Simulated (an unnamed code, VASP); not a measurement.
# Cross-check of CoSi2 between VASP and the unnamed code, part 2 of 2

Wanted: the spread between two codes on one cell, functional and k mesh. The cell is taken from a series of runs on this material, whose earlier steps may have relaxed, scaled, displaced or heated it; both programs get it as it stands.

VASP 6.6.1 and the unnamed code.

So far: Starting point; VASP: zone-centre phonons, PBEsol.

**3. The unnamed code: zone-centre phonons, PBEsol**

Level of this step: the unnamed code beside VASP: Kohn-Sham DFT, plane waves, PBEsol (unnamed code).

The unnamed code runs on its PAW soft_1 files.

The same cell, functional, mesh and smearing now go to the unnamed code, which takes its cutoff from its data sets.

Input file input.yaml:

```yaml
crystal:
  lattice:
    - [0.0, 2.550024023, 2.8043281626]
    - [2.550024023, 0.0, 2.8043281626]
    - [2.550024023, 2.550024023, 0.0]
  atoms:
    - { symbol: Si, position: [0.25, 0.25, 0.25] }
    - { symbol: Si, position: [0.75, 0.75, 0.75] }
    - { symbol: Co, position: [0.0, 0.0, 0.0] }
kpoints:
  mp_grid: { grid: [16, 16, 16] }
hamiltonian:
  xc: pbesol
  pseudopotentials: { kind: paw, paw: { folder: soft_1 }, xc_functional: pbe }
scf:
  occupations: { method: methfessel_paxton, width: 0.2 }
output:
  eigenvalues: true
phonons:
  method: dfpt
```

On the command line:

```
$ dft run input.yaml --threads 4 --pin off --max-ram 10240MiB --backend cpu --events-out ev --progress --plain --runs-dir out
```

Numbers of over 12 decimals in the logs are rounded to 6 here.

The program printed:

```text
zone centre: on kpoints.mp_grid the ground state, and the responses unless they are solved on pairs of k-points, stand on 621 of the mesh's 4096 k-points, reduced under 4 symmetry operations, with k and −k counted as one. Each operation leaves every solved displacement unchanged or reverses it
Engine: dft, x86_64-unknown-linux-gnu
Pseudopotentials: kind: paw
Pseudopotential: Si, paw, valence charge 4, recommended cutoff 420 eV (normal), soft_1/Si.paw
Pseudopotential: Co, paw, valence charge 17, recommended cutoff 420 eV (normal), soft_1/Co.paw
Functional definition: PBEsol
  exchange = pbesol_x
  correlation = pbesol_c
Crystal: 3 atoms, lattice volume = 36.471 Å³
Basis set: ecut = 420 eV, 717 PW (Γ), exchange–correlation on 54×54×54 points (8 copies of the dense FFT grid, shifted against one another)
Bands: 17, of which v1, the nominal top of the filled ones, is band 13 counted from 1 (12 counted from 0)
Symmetry: 16 space group operations
k-points: 621 of 4096 (irreducible under 4 space group operations, time reversal used)
Non-local potential: Si, projectors of the file, l = 0: 2, l = 1: 2, l = 2: 1
Non-local potential: Co, projectors of the file, l = 0: 3, l = 1: 2, l = 2: 3, l = 3: 1
PAW form: soft (Blöchl's): semilocal exchange-correlation on the pseudo side does not see the compensation charge
PAW frozen core: Si, regenerated for the run's functional, and the local potential with it (the file was generated under x = pbe(κ = 0.804, μ = 0.219515), c = pbe(β = 0.066725))
PAW frozen core: Co, regenerated for the run's functional, and the local potential with it (the file was generated under x = pbe(κ = 0.804, μ = 0.219515), c = pbe(β = 0.066725))
PAW one-centre angular grid: Si, 110 points (default); XC on 64 Gauss nodes
PAW one-centre angular grid: Co, 590 points (default); XC on 64 Gauss nodes
Initial density: superposition of atomic densities (chi_scale 0.1, normalization cell, long waves kept (reshape's long-wave potential 0.00 eV rms))
Initial wavefunctions: pseudopotential atomic-orbital guess
Functional: x = pbesol(κ = 0.804, μ = 0.123457), c = pbesol(β = 0.046)
SCF iter   1: F=—  HF=-6338.795843 eV  |F-HF|=—  |Δ(HF+E_count)|=         —  Δρ=1.34e-1  dr2=7.35e0  ethr=3.10e-3  ⟨swp⟩=5.1  Hψ=53992  notcnv=0
preconditioner: auto → Kerker (q_TF=auto, 2.562 Å⁻¹)  [metal: Δε(μ)=0.009 eV  Ē_g=9.035 eV  σ=0.200 eV  W_gap=0.04  n_scr=14 (ndim 8)  ℏωp=25.4 eV  f_vac=0.000  D(μ)=0.92/eV (n_scr^D=8)]
SCF iter   2: F=—  HF=-6338.107562 eV  |F-HF|=—  |Δ(HF+E_count)|=   6.88e-1  S|Δr|=    0.00e0  Δρ=5.87e-2  dr2=1.92e0  ethr=3.10e-3  ⟨swp⟩=2.7  Hψ=22068  notcnv=0  defer=108
SCF iter   3: F=—  HF=-6337.662631 eV  |F-HF|=—  |Δ(HF+E_count)|=   4.45e-1  S|Δr|=    0.00e0  Δρ=2.04e-2  dr2=2.10e-1  ethr=3.10e-3  ⟨swp⟩=2.2  Hψ=18288  notcnv=0  defer=108
SCF iter   4: F=—  HF=-6337.637112 eV  |F-HF|=—  |Δ(HF+E_count)|=   2.55e-2  S|Δr|=    0.00e0  Δρ=9.60e-3  dr2=2.40e-2  ethr=8.41e-4  ⟨swp⟩=1.1  Hψ=15576  notcnv=0  defer=96
SCF iter   5: F=—  HF=-6337.636390 eV  |F-HF|=—  |Δ(HF+E_count)|=   7.22e-4  S|Δr|=    0.00e0  Δρ=3.34e-3  dr2=5.16e-3  ethr=9.60e-5  ⟨swp⟩=1.1  Hψ=10853  notcnv=0  defer=95
SCF iter   6: F=—  HF=-6337.635640 eV  |F-HF|=—  |Δ(HF+E_count)|=   7.50e-4  S|Δr|=    0.00e0  Δρ=9.25e-4  dr2=4.87e-4  ethr=2.06e-5  ⟨swp⟩=1.0  Hψ=10537  notcnv=0  defer=95
SCF iter   7: F=—  HF=-6337.635596 eV  |F-HF|=—  |Δ(HF+E_count)|=   4.37e-5  S|Δr|=    0.00e0  Δρ=1.45e-4  dr2=1.12e-5  ethr=1.95e-6  ⟨swp⟩=2.2  Hψ=15694  notcnv=0  defer=95
SCF iter   8: F=—  HF=-6337.635598 eV  |F-HF|=—  |Δ(HF+E_count)|=   1.96e-6  S|Δr|=    0.00e0  Δρ=2.20e-5  dr2=1.68e-7  ethr=4.50e-8  ⟨swp⟩=2.2  Hψ=13831  notcnv=0  defer=95
SCF iter   9: F=—  HF=-6337.635597 eV  |F-HF|=—  |Δ(HF+E_count)|=   7.56e-7  S|Δr|=    0.00e0  Δρ=5.32e-6  dr2=8.42e-9  ethr=6.71e-10  ⟨swp⟩=2.0  Hψ=15789  notcnv=0  defer=95
SCF iter  10: F=—  HF=-6337.635597 eV  |F-HF|=—  |Δ(HF+E_count)|=   1.23e-9  S|Δr|=    0.00e0  Δρ=9.44e-7  dr2=3.42e-10  ethr=3.37e-11  ⟨swp⟩=2.5  Hψ=15754  notcnv=0  defer=95
SCF iter  11: F=—  HF=-6337.635597 eV  |F-HF|=—  |Δ(HF+E_count)|=  3.18e-11  S|Δr|=    0.00e0  Δρ=2.05e-7  dr2=1.55e-11  ethr=1.37e-12  ⟨swp⟩=2.3  Hψ=16498  notcnv=0  defer=95
SCF iter  12: F=-6337.635597 eV  HF=-6337.635597 eV  |F-HF|=5.46e-12  |Δ(HF+E_count)|=  9.09e-13  S|Δr|=    0.00e0  Δρ=6.99e-8  dr2=1.17e-12  ethr=1.00e-12  ⟨swp⟩=5.7  Hψ=43490  notcnv=0
the search or the solves at the SCF's close seem to have found levels that the self-consistency loop had missed (the run counts 2). By its estimate they hold under 1e-12 electrons; where the run keeps them, the occupations were computed again with them
SCF 1 converged in 12 iterations: F = -6337.635597 eV  dr2 = 1.17e-12
  greatest PAW one-centre occupation: 1.001 electrons in one spin orbital (limit 2), on the Co atom at site 2 (counted from 0), in its partial waves of l = 1
DFPT response loops at Γ: preconditioner auto → Kerker (q_TF=auto, 2.562 Å⁻¹) (partly filled bands, converged f_vac=0.000); β = 1.00, the filter's whole step (`scf.mixing.beta` (0.50) is not read by the response loops under this deck's `scf.mixing.preconditioner`; to damp them name `kerker` or `kerker_dos`, under which they read `scf.mixing.beta`, and type it under 1.00, their step now; both keys bind the ground state too); Broyden in place of MSR1
SCF converged after 12 iterations
Stability not checked: this state was not tested for a lower state beside it, because cold or Methfessel-Paxton smearing, or corrected tetrahedra, fill the levels in a way that the test cannot read (fill_not_monotonic; see scf.lower_state_search)
Free energy (F): -6337.635597 eV
Harris-Foulkes:  -6337.635597 eV  (|F-HF|=5.46e-12)
Internal energy: -6337.635695 eV  (E = F + TS)
E sigma→0 (E₀):  -6337.635622 eV
Entropy (-TS):   0.000097 eV (0.032 meV/atom)
Fermi energy:    13.627938 eV
--- Per-component energies (eV) ---
  E_band       = -267.947147
  E_kinetic    = 387.930328
  E_local      = -3847.421747  (includes V_loc(G=0)·N_el)
  E_nonlocal   = 482.014738
  E_hartree    = 1747.114588
  E_xc         = -209.690010
  E_vxc        = -222.307505  (∫ρ·V_xc dr)
  E_paw        = -2536.983889  (= ΣΔE_a)
  E_vpaw       = -562.392101  (= ΣTr[D̂ρ^β])
  E_aug_tail   = 0.000033  (compensation charges beyond the density's cutoff)
  E_ewald      = -2360.851278
  E_core_change = 0.251541  (= ΣΔE_core)
  E_smearing   = 0.000097  (= −TS)
  E_closure    = 0.000000  (closes the sum)
  Σ components = -6337.635597   (vs F -6337.635597, Δ=0.00e0)
--- Band table (eV; the first three rows and the last of 621) ---
  k-point 0: bands = [... 9 lower, 11.7856, 14.9896, 16.2070, 16.8331, 16.8331, 17.4193, 17.4193, 17.4953]
  k-point 1: bands = [... 9 lower, 11.7645, 14.9657, 15.6532, 16.5132, 16.6551, 17.2821, 17.7867, 17.7901]
  k-point 2: bands = [... 9 lower, 11.7092, 14.2958, 15.5774, 15.9857, 16.0406, 17.1627, 18.3450, 18.5780]
  k-point 620: bands = [... 9 lower, 11.2700, 11.4248, 11.4248, 12.2676, 15.9332, 16.8020, 22.1649, 23.7156]
--- Phonons (Γ-DFPT): 4 representative perturbations + reference, on 621 of 4096 k-points (Σ response iterations 12) ---
  k mesh reduced under 4 symmetry operations, with k and −k counted as one. Each operation leaves every solved displacement unchanged or reverses it
  ASR residual: 1.572e-5 → 0.000e0 eV/Å²; symmetrization residual: 2.633e-7 eV/Å²
  ASR residual per site (eV/Å²): 6.13e-6 6.13e-6 1.57e-5
  Γ frequencies (cm⁻¹): 0.00 0.00 0.00 311.12 357.75 359.26 359.26 390.15 390.15
  non-analytic LO–TO correction: not included (Born effective charges unavailable; polar crystals: no LO–TO splitting at Γ)
```

Wall time 2.4 min (4 threads of Intel Xeon at 2.50GHz (Skylake/Cascade Lake), shared host); peak memory 1.4 GiB.

**4. Differences**

Known differences besides the potentials themselves: the data sets hold 25 valence electrons in the unnamed code (on its PAW soft_1 files) and 17 in VASP; the cutoff is 420 eV in the unnamed code and 600 eV in VASP; the unnamed code makes its cores anew for this functional, VASP keeps those of its PBE data sets. Total energies have different zeros and are not compared.

Compared:

```
                  quantity  unnamed  VASP  difference
     optical mode 1 (cm⁻¹)   311.1  311.7     -0.18 %
     optical mode 2 (cm⁻¹)   357.8  360.8     -0.86 %
optical mode 3 to 4 (cm⁻¹)   359.3  361.1     -0.51 %
optical mode 5 to 6 (cm⁻¹)   390.1  391.2     -0.26 %
```

Modes are paired by rising frequency, not by their patterns, so a pair may set unlike modes beside each other; they are those without the splitting of longitudinal modes.

**5. Outcome**

| Item | Value |
| --- | --- |
| r.m.s. difference of the optical zone-centre modes, each program's sorted by frequency (zone-centre phonons, PBEsol) | 1.8 cm⁻¹ |
| difference in optical mode 2 (zone-centre phonons, PBEsol) | -0.9 % |

What this shows: The r.m.s. difference of the optical zone-centre modes, each program's sorted by frequency is 1.8 cm⁻¹ (zone-centre phonons, PBEsol). The data sets hold unlike numbers of valence electrons (25 in the unnamed code and 17 in VASP), so part of the differences may come from the potentials. Among the rows given in per cent, the largest difference of the zone-centre phonons, PBEsol pair is in optical mode 2, -0.9 %. Such differences can come from data sets, numerical settings and the points named under the comparisons, not from the functional's error against experiment.

[Lines on the potential files, build, host, timing and source positions are cut from VASP's logs without a mark.]

[Logs are printed without paths, hosts, clocks, repeated set-up lines and the standing remarks that a program may print on its own settings, such as how far it seeks lower states.]

[Hosts, paths, dates, database ids (printed as entryN), source tags and the programs' standing remarks are cut or masked in the printed files.]

[VASP runs that did not converge can be left out without a line of their own.]
